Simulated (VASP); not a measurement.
## Which magnetic order does Sr2NiWO6 take?

Is Sr2NiWO6 a ferromagnet or an antiferromagnet at this level? The start is a cell from a database of measured crystal structures.

Method: PBE, DFT+U (Ni d 6 eV), spin-polarised, from parallel moments; plane waves and PAW (Sr_sv, Ni, W, O), in the first sound run; inputs show where later runs differ, in VASP 6.6.1.

## 1. Set-up

The structure is tetragonal, space group I4/m (No. 87). The conventional cell has a = 5.557 Å, b = 5.557 Å, c = 7.913 Å, α = 90.00°, β = 90.00°, γ = 90.00°. Nearest to Sr lie 12 O at 2.62 to 2.97 Å. Ni has 6 O at 2.02 to 2.04 Å nearest. W has 6 O at 1.92 to 1.94 Å nearest. O has 1 W at 1.92 Å and 1 Ni at 2.04 Å and 4 Sr at 2.62 to 2.97 Å nearest. O has 1 W at 1.94 Å and 1 Ni at 2.02 Å and 4 Sr at 2.78 Å nearest. Farther neighbours and most contacts between anions are not listed.

Structure file:

```cif
data_structure
_symmetry_space_group_name_H-M 'I4/m'
_symmetry_Int_Tables_number 87
_cell_length_a 5.5571
_cell_length_b 5.5571
_cell_length_c 7.9131
_cell_angle_alpha 90.000
_cell_angle_beta 90.000
_cell_angle_gamma 90.000
_cell_volume 244.37
loop_
_atom_site_label
_atom_site_type_symbol
_atom_site_symmetry_multiplicity
_atom_site_Wyckoff_symbol
_atom_site_fract_x
_atom_site_fract_y
_atom_site_fract_z
_atom_site_occupancy
Sr1 Sr 4 d 0.00000 0.50000 0.25000 1
Ni1 Ni 2 a 0.00000 0.00000 0.00000 1
W1 W 2 b 0.50000 0.50000 0.00000 1
O1 O 8 h 0.28900 0.22700 0.00000 1
O2 O 4 e 0.00000 0.00000 0.25500 1
```

## 2. Magnetic order, 10 atoms, start order ferro

Each run starts from other signs of the moments at the same geometry and cutoff; gentle mixing helps it keep them. Any wave vector in a name is a fraction of the reciprocal vectors of the first cell as typed.

Contents of INCAR:

```
SYSTEM = Sr2NiWO6
PREC = Normal
ENCUT = 480
EDIFF = 1E-06
NELM = 150
ISMEAR = -1
SIGMA = 0.1
LREAL = .FALSE.
ALGO = Normal
GGA = PE
NBANDS = 43
ISPIN = 2
MAGMOM = 0 0 2 0 0 0 0 0 0 0
LDAU = .TRUE.
LDAUTYPE = 2
LDAUL = -1 2 -1 -1
LDAUU = 0 6 0 0
LDAUJ = 0 0 0 0
LDAUPRINT = 1
LASPH = .TRUE.
LMAXMIX = 4
LORBIT = 11
LWAVE = .FALSE.
LCHARG = .TRUE.
KPAR = 4
AMIX = 0.2
BMIX = 1E-04
AMIX_MAG = 0.8
BMIX_MAG = 1E-04
```

Contents of POSCAR:

```
Sr2NiWO6
1.0
   -2.7785500000      2.7785500000      3.9565500000
    2.7785500000     -2.7785500000      3.9565500000
    2.7785500000      2.7785500000     -3.9565500000
Sr Ni W O
2 1 1 6
Direct
    0.7500000000      0.2500000000      0.5000000000
    0.2500000000      0.7500000000      0.5000000000
    0.0000000000      0.0000000000      0.0000000000
    0.5000000000      0.5000000000      0.0000000000
    0.2270000000      0.2890000000      0.5160000000
    0.2890000000      0.7730000000      0.0620000000
    0.7730000000      0.7110000000      0.4840000000
    0.7110000000      0.2270000000      0.9380000000
    0.2550000000      0.2550000000      0.0000000000
    0.7450000000      0.7450000000      0.0000000000
```

Contents of KPOINTS:

```
Automatic mesh
0
Gamma
6 6 6
0 0 0
```

Potentials, in the order of the species: Sr_sv, Ni, W and O (PBE family, release 64).

Command:

```console
> mpirun -np 4 vasp_std
```

Log:

```text
[banner, memory and clock lines left out]
running    4 mpi-ranks, on    1 nodes
 distrk:  each k-point on    1 cores,    4 groups
 distr:  one band on    1 cores,    1 groups

 POSCAR found type information on POSCAR SrNiW O
 POSCAR found :  4 types and      10 ions
 LDA part: xc-table for (Slater+PW92), standard interpolation
 POSCAR, INCAR and KPOINTS ok, starting setup
 FFT: planning ... GRIDC
 FFT: planning ... GRID_SOFT
 FFT: planning ... GRID
 WAVECAR not read
 entering main loop
       N       E                     dE             d eps       ncg     rms          rms(c)
DAV:   1     0.671865901879E+03    0.67187E+03   -0.34987E+04  6192   0.163E+03
DAV:   2    -0.365909471076E+01   -0.67552E+03   -0.65059E+03  7023   0.435E+02
DAV:   3    -0.821611075216E+02   -0.78502E+02   -0.77534E+02  7866   0.161E+02
DAV:   4    -0.856749252784E+02   -0.35138E+01   -0.35029E+01  9248   0.295E+01
DAV:   5    -0.858177504295E+02   -0.14283E+00   -0.14273E+00  9552   0.497E+00    0.618E+01
DAV:   6    -0.739894922016E+02    0.11828E+02   -0.31140E+01  8538   0.405E+01    0.429E+01
DAV:   7    -0.731369514246E+02    0.85254E+00   -0.18481E+01  8820   0.338E+01    0.247E+01
DAV:   8    -0.732401185035E+02   -0.10317E+00   -0.59393E+00  8367   0.193E+01    0.181E+01
DAV:   9    -0.730841007458E+02    0.15602E+00   -0.76639E-01  8740   0.835E+00    0.356E+00
DAV:  10    -0.730884120778E+02   -0.43113E-02   -0.30102E-01  8744   0.424E+00    0.110E+00
DAV:  11    -0.730810946137E+02    0.73175E-02   -0.44107E-02  7690   0.140E+00    0.107E+00
DAV:  12    -0.730832048216E+02   -0.21102E-02   -0.53450E-03  7552   0.107E+00    0.663E-01
DAV:  13    -0.730816427641E+02    0.15621E-02   -0.26348E-02  8394   0.973E-01    0.445E-01
DAV:  14    -0.730813779102E+02    0.26485E-03   -0.39571E-03  7688   0.729E-01    0.233E-01
DAV:  15    -0.730813523219E+02    0.25588E-04   -0.65708E-04  8898   0.308E-01    0.705E-02
DAV:  16    -0.730813910882E+02   -0.38766E-04   -0.10266E-04  8416   0.745E-02    0.388E-02
DAV:  17    -0.730814023510E+02   -0.11263E-04   -0.23270E-05  8357   0.380E-02    0.208E-02
DAV:  18    -0.730814090153E+02   -0.66643E-05   -0.80462E-06  8160   0.278E-02    0.126E-02
DAV:  19    -0.730814140200E+02   -0.50047E-05   -0.41657E-06  5636   0.196E-02    0.835E-03
DAV:  20    -0.730814190592E+02   -0.50392E-05   -0.42656E-06  5577   0.200E-02    0.758E-03
DAV:  21    -0.730814238127E+02   -0.47535E-05   -0.48379E-06  5503   0.214E-02    0.560E-03
DAV:  22    -0.730814277756E+02   -0.39629E-05   -0.46257E-06  5624   0.191E-02    0.714E-03
DAV:  23    -0.730814337154E+02   -0.59398E-05   -0.18460E-05  6656   0.433E-02    0.580E-03
DAV:  24    -0.730814365843E+02   -0.28688E-05   -0.20716E-05  6684   0.430E-02    0.365E-03
DAV:  25    -0.730814376427E+02   -0.10585E-05   -0.27068E-06  5341   0.117E-02    0.305E-03
DAV:  26    -0.730814378075E+02   -0.16474E-06   -0.25956E-07  3694   0.486E-03
   1 F= -.73081438E+02 E0= -.73081438E+02  d E =-.531993E-06  mag=     2.0000
```

Wall time 48 s (4 MPI ranks of AMD EPYC 9R45, shared host); peak memory 1.4 GiB; 3.2 min of CPU time.

Lines that name or quote the potential files are left out of all logs, and their timing lines are given in words.

OUTCAR, selected parts (step 2):

```text
ion  position               nearest neighbor table
   1  0.750  0.250  0.500-   6 2.62   5 2.62   7 2.62   8 2.62   9 2.78  10 2.78   9 2.78  10 2.78
                             8 2.97   6 2.97   5 2.97   7 2.97   4 3.41   3 3.41   3 3.41   4 3.41
   2  0.250  0.750  0.500-   8 2.62   7 2.62   5 2.62   6 2.62   9 2.78  10 2.78   9 2.78  10 2.78
                             6 2.97   8 2.97   7 2.97   5 2.97   4 3.41   3 3.41   4 3.41   3 3.41
   3  0.000  0.000  0.000-   9 2.02  10 2.02   6 2.04   8 2.04   5 2.04   7 2.04   1 3.41   1 3.41
                             2 3.41   1 3.41   2 3.41   2 3.41   1 3.41   2 3.41
   4  0.500  0.500  0.000-   6 1.92   8 1.92   7 1.92   5 1.92   9 1.94  10 1.94   1 3.41   2 3.41
                             2 3.41   1 3.41   1 3.41   2 3.41   2 3.41   1 3.41
   5  0.227  0.289  0.516-   4 1.92   3 2.04   1 2.62   2 2.62   1 2.97   2 2.97
   6  0.289  0.773  0.062-   4 1.92   3 2.04   1 2.62   2 2.62   2 2.97   1 2.97
   7  0.773  0.711  0.484-   4 1.92   3 2.04   2 2.62   1 2.62   2 2.97   1 2.97
   8  0.711  0.227  0.938-   4 1.92   3 2.04   2 2.62   1 2.62   1 2.97   2 2.97
   9  0.255  0.255  0.000-   4 1.94   3 2.02   1 2.78   2 2.78   2 2.78   1 2.78
  10  0.745  0.745  0.000-   4 1.94   3 2.02   2 2.78   1 2.78   1 2.78   2 2.78

  LATTYP: Found a body centered tetragonal cell.
 ALAT       =     5.5571000000
 C/A-ratio  =     1.4239621385

 Subroutine GETGRP returns: Found  8 space group operations
 (whereof  8 operations were pure point group operations)

The static configuration has the point symmetry C_4h.

 Found     36 irreducible k-points:

   k-points           NKPTS =     36   k-points in BZ     NKDIM =     36   number of bands    NBANDS=     43

   dimension x,y,z NGX =    30 NGY =   30 NGZ =   30
   dimension x,y,z NGXF=    60 NGYF=   60 NGZF=   60

   ENCUT  =  480.0 eV  35.28 Ry    5.94 a.u.   9.96  9.96  9.96*2*pi/ulx,y,z

   NELECT =      72.0000    total number of electrons

 k-points in reciprocal lattice and weights: Automatic mesh
   0.00000000  0.00000000  0.00000000       0.005
   0.16666667  0.00000000  0.00000000       0.037
   0.33333333  0.00000000 -0.00000000       0.037
   0.50000000  0.00000000  0.00000000       0.019
   0.16666667  0.16666667 -0.00000000       0.037
   0.33333333  0.16666667 -0.00000000       0.037
  -0.16666667 -0.33333333  0.00000000       0.037
   0.50000000  0.16666667  0.00000000       0.037
  -0.16666667  0.50000000  0.00000000       0.037
[...]
-0.33333333 -0.33333333  0.33333333       0.009
   0.50000000  0.50000000  0.50000000       0.005

atom =   3  type =  2  l = 2

 onsite density matrix

spin component  1

  1.0384 -0.0000  0.0000 -0.0000  0.0149
 -0.0000  0.9808 -0.0000 -0.0000  0.0000
  0.0000 -0.0000  1.0468 -0.0000  0.0000
 -0.0000 -0.0000 -0.0000  0.9808 -0.0000
  0.0149  0.0000  0.0000 -0.0000  0.9842

spin component  2

  0.1876 -0.0000 -0.0000  0.0000 -0.1845
 -0.0000  0.9771 -0.0000 -0.0000  0.0000
 -0.0000 -0.0000  0.1516 -0.0000  0.0000
  0.0000 -0.0000 -0.0000  0.9771  0.0000
 -0.1845  0.0000  0.0000  0.0000  0.9339

 occupancies and eigenvectors

  o =  0.1445  v =  0.0000  0.0000  0.0000  0.0000  0.0000  0.9738 -0.0000 -0.0000 -0.0000  0.2276      0.0000  0.0000  0.0000  0.0000  0.0000  0.0000  0.0000  0.0000  0.0000  0.0000
  o =  0.1516  v =  0.0000  0.0000  0.0000  0.0000  0.0000  0.0000  0.0000  1.0000  0.0000  0.0000      0.0000  0.0000  0.0000  0.0000  0.0000  0.0000  0.0000  0.0000  0.0000  0.0000
  o =  0.9770  v =  0.0000  0.0000  0.0000  0.0000  0.0000  0.2276 -0.0000 -0.0000 -0.0000 -0.9738      0.0000  0.0000  0.0000  0.0000  0.0000  0.0000  0.0000  0.0000  0.0000  0.0000
  o =  0.9771  v =  0.0000  0.0000  0.0000  0.0000  0.0000 -0.0000 -0.0000  0.0000 -1.0000  0.0000      0.0000  0.0000  0.0000  0.0000  0.0000  0.0000  0.0000  0.0000  0.0000  0.0000
  o =  0.9771  v =  0.0000  0.0000  0.0000  0.0000  0.0000  0.0000 -1.0000  0.0000  0.0000  0.0000      0.0000  0.0000  0.0000  0.0000  0.0000  0.0000  0.0000  0.0000  0.0000  0.0000
  o =  0.9804  v =  0.2488  0.0000  0.0000 -0.0000 -0.9685  0.0000  0.0000  0.0000  0.0000  0.0000      0.0000  0.0000  0.0000  0.0000  0.0000  0.0000  0.0000  0.0000  0.0000  0.0000
  o =  0.9808  v =  0.0000  0.1635  0.0000  0.9865  0.0000  0.0000  0.0000  0.0000  0.0000  0.0000      0.0000  0.0000  0.0000  0.0000  0.0000  0.0000  0.0000  0.0000  0.0000  0.0000
  o =  0.9808  v = -0.0000  0.9865  0.0000 -0.1635  0.0000  0.0000  0.0000  0.0000  0.0000  0.0000      0.0000  0.0000  0.0000  0.0000  0.0000  0.0000  0.0000  0.0000  0.0000  0.0000
  o =  1.0422  v = -0.9685 -0.0000  0.0000  0.0000 -0.2488  0.0000  0.0000  0.0000  0.0000  0.0000      0.0000  0.0000  0.0000  0.0000  0.0000  0.0000  0.0000  0.0000  0.0000  0.0000
  o =  1.0468  v = -0.0000  0.0000 -1.0000  0.0000 -0.0000  0.0000  0.0000  0.0000  0.0000  0.0000      0.0000  0.0000  0.0000  0.0000  0.0000  0.0000  0.0000  0.0000  0.0000  0.0000

 average (electrostatic) potential at core
       1 -35.3248       2 -35.3248       3 -87.1773       4 -43.0920       5 -70.3531
       6 -70.3531       7 -70.3531       8 -70.3531       9 -70.3251      10 -70.3251

 E-fermi :   4.8158

 spin component 1
 k-point     1 :       0.0000    0.0000    0.0000
  band No.  band energies     occupation
    ...
     33       2.7375      1.00000
     34       2.7375      1.00000
     35       2.9798      1.00000
     36       3.1883      1.00000
     37       3.1883      1.00000
     38       6.4165      0.00000
     39       6.4165      0.00000
     40       6.5562      0.00000
     41       8.7678      0.00000
     42       9.0371      0.00000
    ...

 k-point     2 :       0.1667    0.0000    0.0000
  band No.  band energies     occupation
    ...
     33       2.8016      1.00000
     34       2.8608      1.00000
     35       2.9947      1.00000
     36       3.0514      1.00000
     37       3.1001      1.00000
     38       6.4605      0.00000
     39       6.4951      0.00000
     40       6.6172      0.00000
     41       9.0879      0.00000
     42       9.4158      0.00000
    ...

 k-point     3 :       0.3333    0.0000   -0.0000
  band No.  band energies     occupation
    ...
     33       2.6095      1.00000
     34       2.7742      1.00000
     35       2.8880      1.00000
     36       3.1862      1.00000
     37       3.2344      1.00000
     38       6.5051      0.00000
     39       6.5879      0.00000
     40       6.7232      0.00000
     41       9.8890      0.00000
     42      10.1910      0.00000
    ...

 k-point     4 :       0.5000    0.0000    0.0000
  band No.  band energies     occupation
    ...
     33       2.4763      1.00000
     34       2.6257      1.00000
     35       2.7573      1.00000
     36       3.3341      1.00000
     37       3.3990      1.00000
     38       6.5117      0.00000
     39       6.6122      0.00000
     40       6.7692      0.00000
     41      10.6362      0.00000
     42      10.6367      0.00000
    ...

 k-point     5 :       0.1667    0.1667   -0.0000
  band No.  band energies     occupation
    ...
     33       2.4868      1.00000
     34       2.7346      1.00000
     35       2.9452      1.00000
     36       2.9691      1.00000
     37       3.2540      1.00000
     38       6.5343      0.00000
     39       6.5911      0.00000
     40       6.6956      0.00000
     41       9.5397      0.00000
     42       9.9072      0.00000
    ...

 k-point     6 :       0.3333    0.1667   -0.0000
  band No.  band energies     occupation
    ...
     33       2.3801      1.00000
     34       2.6270      1.00000
     35       2.7583      1.00000
     36       2.9838      1.00000
     37       3.3761      1.00000
     38       6.5638      0.00000
     39       6.7151      0.00000
     40       6.8029      0.00000
     41      10.2843      0.00000
     42      10.7075      0.00000
    ...

  Total        3.4993061      3.4993061      2.8260791     -0.0000271     -0.0000000      0.0000000
  in kB       45.8859185     45.8859185     37.0579864     -0.0003551     -0.0000000      0.0000000
  external PRESSURE =      42.9432745 kB  Pullay stress =       0.0000000 kB

  energy-cutoff  :      480.00
  volume of cell :      122.18
      direct lattice vectors                 reciprocal lattice vectors
    -2.778550000  2.778550000  3.956550000     0.000000000  0.179949974  0.126372724
     2.778550000 -2.778550000  3.956550000     0.179949974  0.000000000  0.126372724
     2.778550000  2.778550000 -3.956550000     0.179949974  0.179949974  0.000000000

 POSITION                                       TOTAL-FORCE (eV/Angst)
 -----------------------------------------------------------------------------------
     -0.00000      2.77855      1.97828        -0.000000     -0.000000      0.000000
      2.77855     -0.00000      1.97828        -0.000000     -0.000000      0.000000
      0.00000      0.00000      0.00000        -0.000000     -0.000000     -0.000000
      0.00000      0.00000      3.95655        -0.000000     -0.000000      0.000000
      1.60600      1.26146      0.00000        -0.129089     -0.244115     -0.000000
      1.51709     -1.17255      3.95655         0.244115     -0.129089     -0.000000
      1.17255      1.51709      3.95655         0.129089      0.244115      0.000000
      1.26146      3.95110     -0.00000        -0.244115      0.129089      0.000000
      0.00000      0.00000      2.01784        -0.000000     -0.000000      0.228128
      0.00000      0.00000      5.89526        -0.000000      0.000000     -0.228128
 -----------------------------------------------------------------------------------
    total drift:                                0.000000      0.000000     -0.000000

  FREE ENERGIE OF THE ION-ELECTRON SYSTEM (eV)
  ---------------------------------------------------
  free  energy   TOTEN  =       -73.0814378075 eV

  energy  without entropy=      -73.0814372755  energy(sigma->0) =      -73.08143754

 total charge
# of ion       s       p       d       tot
------------------------------------------
    1        1.998   5.793   0.200   7.991
    2        1.998   5.793   0.200   7.991
    3        0.342   0.464   8.229   9.035
    4        0.730   1.158   4.112   5.999
    5        1.566   3.493   0.000   5.060
    6        1.566   3.493   0.000   5.060
    7        1.566   3.493   0.000   5.060
    8        1.566   3.493   0.000   5.060
    9        1.564   3.487   0.000   5.051
   10        1.564   3.487   0.000   5.051
--------------------------------------------------
tot         14.462  34.156  12.742  61.359

 magnetization (x)
# of ion       s       p       d       tot
------------------------------------------
    1       -0.000  -0.000  -0.001  -0.001
    2       -0.000  -0.000  -0.001  -0.001
    3        0.006   0.006   1.800   1.813
    4        0.009   0.017   0.027   0.053
    5        0.004   0.024   0.000   0.028
    6        0.004   0.024   0.000   0.028
    7        0.004   0.024   0.000   0.028
    8        0.004   0.024   0.000   0.028
    9        0.004   0.023   0.000   0.027
   10        0.004   0.023   0.000   0.027
--------------------------------------------------
tot          0.040   0.164   1.826   2.030

[... 6 further parts left out ...]
```

The cell holds one magnetic atom, so no antiferromagnetic order fits into it. The gap is read on the k-mesh alone, so it is an upper bound where the band edges lie off the mesh. The data set W keeps the semicore shell frozen, which is cheaper and a little less accurate.

Numbers from this step:

| Property | Result |
| --- | --- |
| electronic cycles | 26 |
| electrons | 72 |
| free energy (TOTEN) | -73.0814 eV |
| Fermi energy | 4.816 eV |
| moment of the cell, from the last line of the log | 2 μB |
| metallic | no |
| gap on the k-mesh | 2.852 eV |
| least direct gap on the k-mesh | 3.090 eV |

Spin moment in the PAW sphere by atom:

```tsv
atom	spin moment in the PAW sphere (μB)
Sr1	0.00
Sr2	0.00
Ni3	1.81
W4	0.05
O5	0.03
O6	0.03
O7	0.03
O8	0.03
O9	0.03
O10	0.03
```

Force by atom:

```tsv
atom	x (eV/Å)	y (eV/Å)	z (eV/Å)	size
Sr1	0.000	0.000	0.000	0.000
Sr2	0.000	0.000	0.000	0.000
Ni3	0.000	0.000	0.000	0.000
W4	0.000	0.000	0.000	0.000
O5	-0.129	-0.244	0.000	0.276
O6	0.244	-0.129	0.000	0.276
O7	0.129	0.244	0.000	0.276
O8	-0.244	0.129	0.000	0.276
O9	0.000	0.000	0.228	0.228
O10	0.000	0.000	-0.228	0.228
```

Spin density in the ac plane of the conventional cell at fractional y = 0.000, with atoms of Sr and Ni and W and O within 0.2 Å of it.

Values in e/Å³, 21 rows by 15 columns, each cell a mean:
```
2.2 0.6 0.0 0.0 0.0 0.0 0.0 0.0 0.0 0.0 0.0 0.0 0.0 0.2 1.5
0.8 0.1 0.0 0.0 0.0 0.0 0.0 0.0 0.0 0.0 0.0 0.0 0.0 0.0 0.5
0.1 0.0 0.0 0.0 0.0 0.0 0.0 0.0 0.0 0.0 0.0 0.0 0.0 0.0 0.0
0.0 0.0 0.0 0.0 0.0 0.0 0.0 0.0 0.0 0.0 0.0 0.0 0.0 0.0 0.0
0.1 0.0 0.0 0.0 0.0 0.0 0.0 0.0 0.0 0.0 0.0 0.0 0.0 0.0 0.1
0.0 0.0 0.0 0.0 0.0 0.0 0.0 0.0 0.0 0.0 0.0 0.0 0.0 0.0 0.0
0.0 0.0 0.0 0.0 0.0 0.0 0.0 0.0 0.0 0.0 0.0 0.0 0.0 0.0 0.0
0.0 0.0 0.0 0.0 0.0 0.0 0.0 0.0 0.0 0.0 0.0 0.0 0.0 0.0 0.0
0.0 0.0 0.0 0.0 0.0 0.0 0.0 0.0 0.0 0.0 0.0 0.0 0.0 0.0 0.0
0.0 0.0 0.0 0.0 0.0 0.0 0.0 0.0 0.0 0.0 0.0 0.0 0.0 0.0 0.0
0.0 0.0 0.0 0.0 0.0 0.0 0.0 0.0 0.0 0.0 0.0 0.0 0.0 0.0 0.0
0.0 0.0 0.0 0.0 0.0 0.0 0.0 0.0 0.0 0.0 0.0 0.0 0.0 0.0 0.0
0.0 0.0 0.0 0.0 0.0 0.0 0.0 0.0 0.0 0.0 0.0 0.0 0.0 0.0 0.0
0.0 0.0 0.0 0.0 0.0 0.0 0.0 0.0 0.0 0.0 0.0 0.0 0.0 0.0 0.0
0.0 0.0 0.0 0.0 0.0 0.0 0.0 0.0 0.0 0.0 0.0 0.0 0.0 0.0 0.0
0.1 0.0 0.0 0.0 0.0 0.0 0.0 0.0 0.0 0.0 0.0 0.0 0.0 0.0 0.0
0.1 0.0 0.0 0.0 0.0 0.0 0.0 0.0 0.0 0.0 0.0 0.0 0.0 0.0 0.0
0.0 0.0 0.0 0.0 0.0 0.0 0.0 0.0 0.0 0.0 0.0 0.0 0.0 0.0 0.0
0.3 0.0 0.0 0.0 0.0 0.0 0.0 0.0 0.0 0.0 0.0 0.0 0.0 0.0 0.2
1.4 0.2 0.0 0.0 0.0 0.0 0.0 0.0 0.0 0.0 0.0 0.0 0.0 0.0 0.9
2.8 1.0 0.1 0.0 0.0 0.0 0.0 0.0 0.0 0.0 0.0 0.0 0.0 0.4 2.0
```
Columns run along a (5.6 Å), rows up along c (7.9 Å), edges of the conventional cell, whose origin can differ from the input's. Atoms in or near the plane, at fractional coordinates: Sr at (0.50, 0.75), Sr at (0.50, 0.25), Ni at (0.00, 0.00), W at (0.00, 0.50), O at (0.00, 0.26), O at (0.00, 0.74).

(Continued in part 2 of 3.)

[Lines on the potential files, build, host, timing and source positions are cut from VASP's logs without a mark.]

[Logs are printed without paths, hosts, clocks, repeated set-up lines and the standing remarks that a program may print on its own settings, such as how far it seeks lower states.]

[Hosts, paths, dates, database ids (printed as entryN), source tags and the programs' standing remarks are cut or masked in the printed files.]

[Runs that stopped without an error message from VASP are left out.]

[In band tables of VASP the shares of atoms and orbitals are scaled to a sum of 1 inside the atoms' spheres.]
